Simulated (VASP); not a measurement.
# VOs (P-6m2) in VASP: a series of runs

The runs below take VOs through single point, with r2SCAN.

Program: VASP 6.6.1. These are calculated values, not measurements. Logs are shortened: lines on timing, memory, paths and dates and some standing lists are left out, and cuts for length are marked.

### 1 The cell of the first run

Symmetry: P-6m2, No. 187, hexagonal system. Conventional cell: a = 2.977 Å, b = 2.977 Å, c = 4.587 Å, α = 90.00°, β = 90.00°, γ = 120.00°. Within 3.8 Å of V (site symmetry -6m2) lie 6 Os at 2.87 Å and 6 V at 2.98 Å. Within 3.8 Å of Os (site symmetry -6m2) lie 6 V at 2.87 Å and 6 Os at 2.98 Å.

### 2 Single point, r2SCAN (17.60 Å³/atom)

Contents of POSCAR:

```
VOs
1.0
    2.9767953443      0.0000000000      0.0000000000
   -1.4883976721      2.5779803900      0.0000000000
    0.0000000000      0.0000000000      4.5868140766
V Os
1 1
Direct
    0.6666666667      0.3333333333      0.0000000000
    0.0000000000      0.0000000000      0.5000000000
```

Contents of INCAR.step1:

```
PREC = Accurate ; ENCUT = 660
ISMEAR = -1 ; SIGMA = 0.08
LREAL = F ; LASPH = T
NELM = 120 ; NBANDS = 18
GGA = PE ; ALGO = Normal
EDIFF = 1E-5 ; LWAVE = T
LCHARG = F ; GGA_COMPAT = F
```

Contents of INCAR.step2:

```
PREC = Accurate ; ENCUT = 660
EDIFF = 1E-6 ; ISMEAR = -1
SIGMA = 0.08 ; LREAL = F
LASPH = T ; NELM = 120
ALGO = Normal ; ISIF = 2
LWAVE = F ; LCHARG = F
METAGGA = R2SCAN ; LMIXTAU = T
NBANDS = 18 ; ISTART = 1
GGA_COMPAT = F
```

Contents of KPOINTS:

```
Automatic mesh
0
Gamma
  12 12 7
```

Potentials or basis: VASP PAW PBE potentials, release 64 (V_sv, Os).

Started as:

```console
> cat potpaw_PBE.64/V_sv/POTCAR potpaw_PBE.64/Os/POTCAR > POTCAR
> cp INCAR.step1 INCAR
> mpirun -np 1 vasp_std > vasp.out
> cp INCAR.step2 INCAR
> mpirun -np 1 vasp_std > vasp.out
```

OUTCAR:

```text
PREC = Accurate
   ENCUT = 660
   EDIFF = 1E-6
   ISMEAR = -1
   LREAL = F
   LASPH = T
   NELM = 120
   ISIF = 2
   METAGGA = R2SCAN
   ISTART = 1

 ion  position               nearest neighbor table
   1  0.667  0.333  0.000-   2 2.87   2 2.87   2 2.87   2 2.87   2 2.87   2 2.87
   2  0.000  0.000  0.500-   1 2.87   1 2.87   1 2.87   1 2.87   1 2.87   1 2.87

  LATTYP: Found a hexagonal cell.
 ALAT       =     2.9767953443
 C/A-ratio  =     1.5408563727

  Lattice vectors:

 A1 = (   2.9767953443,   0.0000000000,   0.0000000000)
 A2 = (  -1.4883976721,   2.5779803900,   0.0000000000)
 A3 = (   0.0000000000,   0.0000000000,   4.5868140766)

Analysis of symmetry for initial positions (statically):
=====================================================================
 Subroutine PRICEL returns:
 Original cell was already a primitive cell.

 Routine SETGRP: Setting up the symmetry group for a
 hexagonal supercell.

 Subroutine GETGRP returns: Found 12 space group operations
 (whereof 12 operations were pure point group operations)
 out of a pool of 24 trial point group operations.

The static configuration has the point symmetry D_3h.

Analysis of symmetry for dynamics (positions and initial velocities):
=====================================================================
 Subroutine PRICEL returns:
 Original cell was already a primitive cell.

 Routine SETGRP: Setting up the symmetry group for a
 hexagonal supercell.

 Subroutine GETGRP returns: Found 12 space group operations
 (whereof 12 operations were pure point group operations)
 out of a pool of 24 trial point group operations.

The dynamic configuration has the point symmetry D_3h.

 Subroutine INISYM returns: Found 12 space group operations
 (whereof 12 operations are pure point group operations),
 and found     1 'primitive' translations

----------------------------------------------------------------------------------------

                                     Primitive cell

  volume of cell :      35.1998

  direct lattice vectors                    reciprocal lattice vectors
     2.976795344  0.000000000  0.000000000     0.335931727  0.193950273  0.000000000
    -1.488397672  2.577980390  0.000000000     0.000000000  0.387900546  0.000000000
     0.000000000  0.000000000  4.586814077     0.000000000  0.000000000  0.218016249

  length of vectors
     2.976795344  2.976795344  4.586814077     0.387900546  0.387900546  0.218016249

  position of ions in fractional coordinates (direct lattice)
     0.666666667  0.333333333  0.000000000
     0.000000000  0.000000000  0.500000000

  ion indices of the primitive-cell ions
   primitive index   ion index
                 1           1
                 2           2

----------------------------------------------------------------------------------------

 KPOINTS: Automatic mesh

Automatic generation of k-mesh.
 Grid dimensions read from file:
 generate k-points for:   12   12    7

 Generating k-lattice:

  Cartesian coordinates                     Fractional coordinates (reciprocal lattice)
     0.027994311  0.016162523  0.000000000     0.083333333  0.000000000  0.000000000
     0.000000000  0.032325045  0.000000000     0.000000000  0.083333333  0.000000000
     0.000000000  0.000000000  0.031145178     0.000000000  0.000000000  0.142857143

  Length of vectors
     0.032325045  0.032325045  0.031145178

  Shift w.r.t. Gamma in fractional coordinates (k-lattice)
     0.000000000  0.000000000  0.000000000

 Subroutine IBZKPT returns following result:
 ===========================================

 Found     76 irreducible k-points:

 Following reciprocal coordinates:
            Coordinates               Weight
  0.000000  0.000000  0.000000      1.000000
  0.083333 -0.000000  0.000000      6.000000
  0.166667 -0.000000  0.000000      6.000000
  0.250000  0.000000  0.000000      6.000000
  0.333333 -0.000000  0.000000      6.000000
  0.416667 -0.000000  0.000000      6.000000
[... 16 lines left out ...]
  0.250000  0.000000  0.142857     12.000000
  0.333333 -0.000000  0.142857     12.000000
 [... further k-points ...]
   k-points           NKPTS =     76   k-points in BZ     NKDIM =     76   number of bands    NBANDS=     18
   number of dos      NEDOS =    301   number of ions     NIONS =      2
   total plane-waves  NPLWV =  31360
   dimension x,y,z NGX =    28 NGY =   28 NGZ =   40
   dimension x,y,z NGXF=    56 NGYF=   56 NGZF=   80
   ions per type =               1   1
   NGX,Y,Z   is equivalent  to a cutoff of  15.64, 15.64, 14.50 a.u.
   NGXF,Y,Z  is equivalent  to a cutoff of  31.27, 31.27, 29.00 a.u.
 SYSTEM =  unknown system
   PREC   = accura    normal or accurate (medium, high low for compatibility)
   ISTART =      1    job   : 0-new  1-cont  2-samecut
   ICHARG =      0    charge: 1-file 2-atom 10-const
   ISPIN  =      1    spin polarized calculation?
   LNONCOLLINEAR =      F non collinear calculations
   LSORBIT =      F    spin-orbit coupling
   LASPH  =      T    aspherical Exc in radial PAW
   ENCUT  =  660.0 eV  48.51 Ry    6.96 a.u.   6.24  6.24  9.61*2*pi/ulx,y,z
   NELM   =    120;   NELMIN=  2; NELMDL=  0     # of ELM steps
   EDIFF  = 0.1E-05   stopping-criterion for ELM
   LREAL  =      F    real-space projection
   EDIFFG = 0.1E-04   stopping-criterion for IOM
   NSW    =      0    number of steps for IOM
   IBRION =     -1    ionic relax: 0-MD 1-quasi-New 2-CG
   NFREE  =      0    steps in history (QN), initial steepest desc. (CG)
   ISIF   =      2    stress and relaxation
   ISYM   =      2    0-nonsym 1-usesym 2-fastsym
   POTIM  = 0.5000    time-step for ionic-motion
   TEBEG  =    0.0;   TEEND  =   0.0 temperature during run
   PSTRESS=    0.0 pullay stress
   NELECT =      21.0000    total number of electrons
   NUPDOWN=      -1.0000    fix difference up-down
   EMIN   =  10.00;   EMAX   =-10.00  energy-range for DOS
   EFERMI =   0.00;   METHOD = LEGACY
   ISMEAR =    -1;   SIGMA  =   0.08  broadening in eV -4-tet -1-fermi 0-gaus
   EFERMI_NEDOS =   21; number of points for ismear=-14 and -15
   IALGO  =     38    algorithm
   IMIX   =      4    mixing-type and parameters
     AMIX     =   0.40;   BMIX     =  1.00
     AMIX_MAG =   1.60;   BMIX_MAG =  1.00
  volume/ion in A,a.u.               =      17.60       118.77
  Fermi-wavevector in a.u.,A,eV,Ry     =   1.378165  2.604355 25.842089  1.899340
  Thomas-Fermi vector in A             =   2.503252
   LORBIT       =      0    0 simple, 1 ext, 2 COOP (PROOUT), +10 PAW based schemes
   METAGGA = R2SCAN    functional components
   LHFCALC =     F    Hartree Fock is set to
   AEXX    =    0.0000 exact exchange contribution
   IVDW    =     0    specifies the selected vdW correction
   LEPSILON=     F    determine dielectric tensor
   LRPA    =     F    only Hartree local field effects (RPA)
 non-spin polarized calculation
  energy-cutoff  :      660.00
  volume of cell :       35.20
 maximum number of plane-waves:      1377
 NGX is ok and might be reduce to    28
   NGX = 13   NGY = 13   NGZ = 19

 number of electron      21.0000004 magnetization

 Free energy of the ion-electron system (eV)
  ---------------------------------------------------
  ext. energy  EPLUGINS =         0.00000000
  ---------------------------------------------------
  free energy    TOTEN  =       -65.92360264 eV

  energy without entropy =      -65.83015430  energy(sigma->0) =      -65.87687847

 E-fermi :   6.3979     XC(G=0): -13.1905

 val. band max:        6.3963212029   @ k =   0.2500   0.0833   0.1429
 cond. band min:       6.4056836836   @ k =   0.0833   0.0833   0.4286
 fundamental gap:      0.0093624808
 Fermi energy:         6.3978837131

 k-point     1 :       0.0000    0.0000    0.0000
  band No.  band energies     occupation
      1     -60.6964      2.00000
      2     -33.3478      2.00000
      3     -33.2424      2.00000
      4     -33.2424      2.00000
      5      -1.6254      2.00000
      6       2.0276      2.00000
[... 10 lines left out ...]
     17      14.1277      0.00000
     18      21.5559      0.00000

 k-point     2 :       0.0833   -0.0000    0.0000
  band No.  band energies     occupation
      1     -60.6942      2.00000
      2     -33.3457      2.00000
      3     -33.2588      2.00000
      4     -33.2463      2.00000
      5      -1.4073      2.00000
      6       2.1778      2.00000
[... 10 lines left out ...]
     17      14.1080      0.00000
     18      21.6481      0.00000

 k-point     3 :       0.1667   -0.0000    0.0000
  band No.  band energies     occupation
      1     -60.6882      2.00000
      2     -33.3402      2.00000
      3     -33.3032      2.00000
      4     -33.2567      2.00000
      5      -0.7849      2.00000
      6       2.5607      2.00000
[... 10 lines left out ...]
     17      14.0573      0.00000
     18      20.1516      0.00000

 k-point     4 :       0.2500    0.0000    0.0000
  band No.  band energies     occupation
      1     -60.6799      2.00000
      2     -33.3636      2.00000
      3     -33.3325      2.00000
      4     -33.2711      2.00000
      5       0.1296      2.00000
      6       2.8733      2.00000
[... 375 lines left out ...]
      4     -33.2568      2.00000
      5      -0.6246      2.00000
      6       2.5756      2.00000
[... 10 lines left out ...]
     17      15.1545      0.00000
     18      20.2505      0.00000

 k-point    23 :       0.2500    0.0000    0.1429
  band No.  band energies     occupation
      1     -60.6799      2.00000
      2     -33.3635      2.00000
      3     -33.3330      2.00000
      4     -33.2711      2.00000
      5       0.2680      2.00000
      6       2.9073      2.00000
[... 10 lines left out ...]
     17      15.3494      0.00000
     18      17.8287      0.00000

 k-point    24 :       0.3333   -0.0000    0.1429
  band No.  band energies     occupation
      1     -60.6717      2.00000
      2     -33.4233      2.00000
      3     -33.3251      2.00000
      4     -33.2854      2.00000
      5       1.1491      2.00000
      6       2.8712      2.00000
[... 10 lines left out ...]
     17      14.9249      0.00000
     18      16.2997      0.00000

 [... further k-points ...]

------------------------ aborting loop because EDIFF is reached ----------------------------------------

  FORCE on cell =-STRESS in cart. coord.  units (eV):
  Direction    XX          YY          ZZ          XY          YZ          ZX
  --------------------------------------------------------------------------------------
  -------------------------------------------------------------------------------------
  Total       -8.8104633     -8.8104633    -10.0062721     -0.0000000      0.0000000      0.0000000
  in kB     -401.0232981   -401.0232981   -455.4525785     -0.0000000      0.0000000      0.0000000
  external PRESSURE =    -419.1663916 kB  Pullay stress =       0.0000000 kB

 VOLUME and BASIS-vectors are now :
 -----------------------------------------------------------------------------
  energy-cutoff  :      660.00
  volume of cell :       35.20
      direct lattice vectors                 reciprocal lattice vectors
     2.976795344  0.000000000  0.000000000     0.335931727  0.193950273  0.000000000
    -1.488397672  2.577980390  0.000000000     0.000000000  0.387900546  0.000000000
     0.000000000  0.000000000  4.586814077     0.000000000  0.000000000  0.218016249

 POSITION                                       TOTAL-FORCE (eV/Angst)
 -----------------------------------------------------------------------------------
      1.48840      0.85933      0.00000         0.000000     -0.000000      0.000000
      0.00000      0.00000      2.29341        -0.000000      0.000000      0.000000
 -----------------------------------------------------------------------------------
    total drift:                               -0.000000      0.000000      0.000000

  FREE ENERGIE OF THE ION-ELECTRON SYSTEM (eV)
  ---------------------------------------------------
  free  energy   TOTEN  =       -65.9236026383 eV

  energy  without entropy=      -65.8301542950  energy(sigma->0) =      -65.87687847
```

Run time: 5.6 min. Hardware: 1 thread of Intel Xeon (Emerald Rapids), shared host; peak memory 0.23 GiB.

What came out:

| Property | Result |
| --- | --- |
| Free energy | -65.9236 eV |
| Pressure | -41.9 GPa |
| Band gap on the k mesh | zero (an odd number of electrons rules out a gap without spin polarisation) |

Levels at points of the mesh, in eV from the Fermi level:
```csv
k point,band 6,band 7,band 8,band 9,band 10,band 11,band 12,band 13,band 14,band 15
"(0.00, 0.00, 0.00)",-4.37,-1.52,-1.52,-0.13,-0.12,-0.12,0.31,0.31,0.74,1.96
"(0.50, 0.00, 0.00)",-3.51,-3.28,-1.49,-1.29,-0.29,0.21,1.85,2.21,2.43,3.32
```

Caveat: the stress differs along the axes, from -46 to -40 GPa; the PAW data sets were made with another functional, which shifts forces and pressure a little; spin-orbit coupling is left out, which moves the levels of the heavy elements.

### 3 Single point, r2SCAN (10.42 Å³/atom)

This run uses another cell than the first one, of 10.42 Å³/atom.

Contents of POSCAR:

```
VOs
1.0
    2.4995176819      0.0000000000      0.0000000000
   -1.2497588410      2.1646458097      0.0000000000
    0.0000000000      0.0000000000      3.8513977490
V Os
1 1
Direct
    0.6666666667      0.3333333333      0.0000000000
    0.0000000000      0.0000000000      0.5000000000
```

Contents of INCAR.step1:

```
ALGO     = Normal         # electronic algorithm
EDIFF    = 1E-5           # SCF threshold, eV
ENCUT    = 660            # plane-wave cutoff, eV
GGA      = PE             # functional
GGA_COMPAT= F            
ISMEAR   = -1             # smearing method
LASPH    = T              # aspherical terms in the spheres
LCHARG   = F              # write CHGCAR
LREAL    = F              # projectors in reciprocal space
LWAVE    = T              # write WAVECAR
NBANDS   = 18             # bands
NELM     = 120            # most SCF steps
PREC     = Accurate       # precision mode
SIGMA    = 0.08           # smearing width, eV
```

Contents of INCAR.step2:

```
ALGO     = Normal         # electronic algorithm
EDIFF    = 1E-6           # SCF threshold, eV
ENCUT    = 660            # plane-wave cutoff, eV
GGA_COMPAT= F            
ISIF     = 2              # what is computed and relaxed
ISMEAR   = -1             # smearing method
ISTART   = 1            
LASPH    = T              # aspherical terms in the spheres
LCHARG   = F              # write CHGCAR
LMIXTAU  = T            
LREAL    = F              # projectors in reciprocal space
LWAVE    = F              # write WAVECAR
METAGGA  = R2SCAN         # meta-GGA
NBANDS   = 18             # bands
NELM     = 120            # most SCF steps
PREC     = Accurate       # precision mode
SIGMA    = 0.08           # smearing width, eV
```

Contents of KPOINTS:

```
k-points
0
Gamma
  12 12 7
```

Potentials or basis: VASP PAW PBE potentials, release 64 (V_sv, Os).

Started as:

```console
> cat potpaw_PBE.64/V_sv/POTCAR potpaw_PBE.64/Os/POTCAR > POTCAR
> cp INCAR.step1 INCAR
> mpirun -np 1 vasp_std > vasp.out
> cp INCAR.step2 INCAR
> mpirun -np 1 vasp_std > vasp.out
```

It took 2.9 min on 1 thread of Intel Xeon (Emerald Rapids), shared host; peak memory 0.19 GiB.

It converged, with:

```
Free energy            : -64.6209 eV
Pressure               : 153.8 GPa
Band gap on the k mesh : zero (an odd number of electrons rules out a gap without spin polarisation)
```

Stress tensor (GPa, compression positive):
```
153.65   0.00   0.00
  0.00 153.65   0.00
  0.00   0.00 154.13
```

Levels at points of the mesh, in eV from the Fermi level:
| k point | band 9 | band 10 | band 11 | band 12 | band 13 | band 14 |
| --- | --- | --- | --- | --- | --- | --- |
| (0.00, 0.00, 0.00) | -0.67 | -0.26 | -0.26 | 0.37 | 0.37 | 2.17 |
| (0.50, 0.00, 0.00) | -1.68 | -0.48 | 0.31 | 4.11 | 4.84 | 5.19 |

Caveat: the cell stands under pressure; the PAW data sets were made with another functional, which shifts forces and pressure a little; spin-orbit coupling is left out, which moves the levels of the heavy elements.

### 4 Single point, r2SCAN (13.52 Å³/atom)

This run uses another cell than the first one, of 13.52 Å³/atom.

Contents of POSCAR:

```
VOs
1.0
    2.7260640222      0.0000000000      0.0000000000
   -1.3630320111      2.3608406956      0.0000000000
    0.0000000000      0.0000000000      4.2004731212
V Os
1 1
Direct
    0.6666666667      0.3333333333      0.0000000000
    0.0000000000      0.0000000000      0.5000000000
```

Contents of INCAR.step1:

```
PREC     = Accurate       # precision mode
ENCUT    = 660            # plane-wave cutoff, eV
ISMEAR   = -1             # smearing method
SIGMA    = 0.08           # smearing width, eV
LREAL    = False          # projectors in reciprocal space
LASPH    = True           # aspherical terms in the spheres
NELM     = 120            # most SCF steps
NBANDS   = 18             # bands
GGA      = PE             # functional
ALGO     = Normal         # electronic algorithm
EDIFF    = 1E-5           # SCF threshold, eV
LWAVE    = True           # write WAVECAR
LCHARG   = False          # write CHGCAR
GGA_COMPAT= False
```

Contents of INCAR.step2:

```
PREC     = Accurate       # precision mode
ENCUT    = 660            # plane-wave cutoff, eV
EDIFF    = 1E-6           # SCF threshold, eV
ISMEAR   = -1             # smearing method
SIGMA    = 0.08           # smearing width, eV
LREAL    = False          # projectors in reciprocal space
LASPH    = True           # aspherical terms in the spheres
NELM     = 120            # most SCF steps
ALGO     = Normal         # electronic algorithm
ISIF     = 2              # what is computed and relaxed
LWAVE    = False          # write WAVECAR
LCHARG   = False          # write CHGCAR
METAGGA  = R2SCAN         # meta-GGA
LMIXTAU  = True         
NBANDS   = 18             # bands
ISTART   = 1            
GGA_COMPAT= False
```

Contents of KPOINTS:

```
regular mesh
0
Gamma
  12 12 7
```

Started as:

```console
> cat potpaw_PBE.64/V_sv/POTCAR potpaw_PBE.64/Os/POTCAR > POTCAR
> cp INCAR.step1 INCAR
> mpirun -np 1 vasp_std > vasp.out
> cp INCAR.step2 INCAR
> mpirun -np 1 vasp_std > vasp.out
```

Wall time 5.5 min (1 thread of Intel Xeon 8481C, shared host); peak memory 0.21 GiB.

Results (log left out):

| Item | Value |
| --- | --- |
| Free energy | -67.1542 eV |
| Pressure | 6.6 GPa |
| Band gap on the k mesh | zero (an odd number of electrons rules out a gap without spin polarisation) |

Stress tensor (GPa, compression positive):
```
7.39 0.00 0.00
0.00 7.39 0.00
0.00 0.00 5.12
```

Levels at points of the mesh, in eV from the Fermi level:
```tsv
k point	band 6	band 7	band 8	band 9	band 10	band 11	band 12	band 13	band 14	band 15
(0.00, 0.00, 0.00)	-5.90	-2.23	-2.23	-0.27	-0.12	-0.12	0.41	0.41	1.12	2.84
(0.50, 0.00, 0.00)	-5.01	-4.33	-1.87	-1.76	-0.38	0.26	2.86	3.33	3.64	4.80
```

Caveat: the cell stands under pressure; the PAW data sets were made with another functional, which shifts forces and pressure a little; spin-orbit coupling is left out, which moves the levels of the heavy elements.

(Continued in part 2 of 2.)

The gap in the log of VASP goes by the Fermi energy; the results here count the filled bands.